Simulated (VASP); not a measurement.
**TiClO under changes of volume**

One of the cells (17.487 Å³/atom); the others are scaled copies at fixed shape and fractional positions:

```xyz
6
Lattice="3.4024 0.0000 0.0000 0.0000 3.8151 0.0000 0.0000 0.0000 8.0832" Properties=species:S:1:pos:R:3 pbc="T T T"
Ti    1.7012    0.0000    7.0970
Ti    0.0000    1.9076    0.9861
Cl    0.0000    0.0000    5.4966
Cl    1.7012    1.9076    2.5866
O     0.0000    0.0000    0.5254
O     1.7012    1.9076    7.5578
```

- Program: VASP 6.6.1
- Functional: PBEsol
- Potentials or basis: VASP PAW PBE potentials, release 64 (Ti_sv, Cl, O)
- Cutoff: 520 eV
- k mesh: 8 × 7 × 4
- Occupations: fermi-dirac, width 0.05 eV
- Spin: no spin polarisation

| volume (Å³/atom) | energy over the lowest point (meV/atom) | pressure (GPa) | largest force (eV/Å) |
| --- | --- | --- | --- |
| 16.116 | ? | ? | ? |
| 16.459 | 4.15 | 3.1 | 1.841 |
| 16.801 | 0.00 | 0.7 | 1.835 |
| 17.487 | 6.42 | -3.6 | 1.817 |
| 17.830 | 16.02 | -5.4 | 1.806 |
| 18.173 | 29.31 | -7.1 | 1.793 |

What does the run at 16.116 Å³/atom give?

Energy over the lowest point 13.96 meV/atom; pressure 5.9 GPa; largest force 1.857 eV/Å.

Worked out: A Birch-Murnaghan fit of order 3 (a polynomial in V^(-2/3)) to the other rows has its minimum at 16.91 Å³/atom with B0 = V·E''(V) = 113 GPa and B' = 4.3 at fixed shape and positions, which overstates the stiffness. It gives 13.98 meV/atom at 16.116 Å³/atom, against the run's 13.96, and -dE/dV = 6.0 GPa, against 5.9.

Energies are extrapolated to zero smearing.

Run times: 6 timed runs behind this (PBEsol equation of state; inputs of 6 atoms) took 90 s to 2.1 min of wall time each (median 1.9 min), on 2 MPI ranks of Intel Xeon Platinum 8488C (Sapphire Rapids). Launch command: `mpirun -np 2 vasp_std > vasp.out`. The hosts were shared with other jobs, which can slow a run.
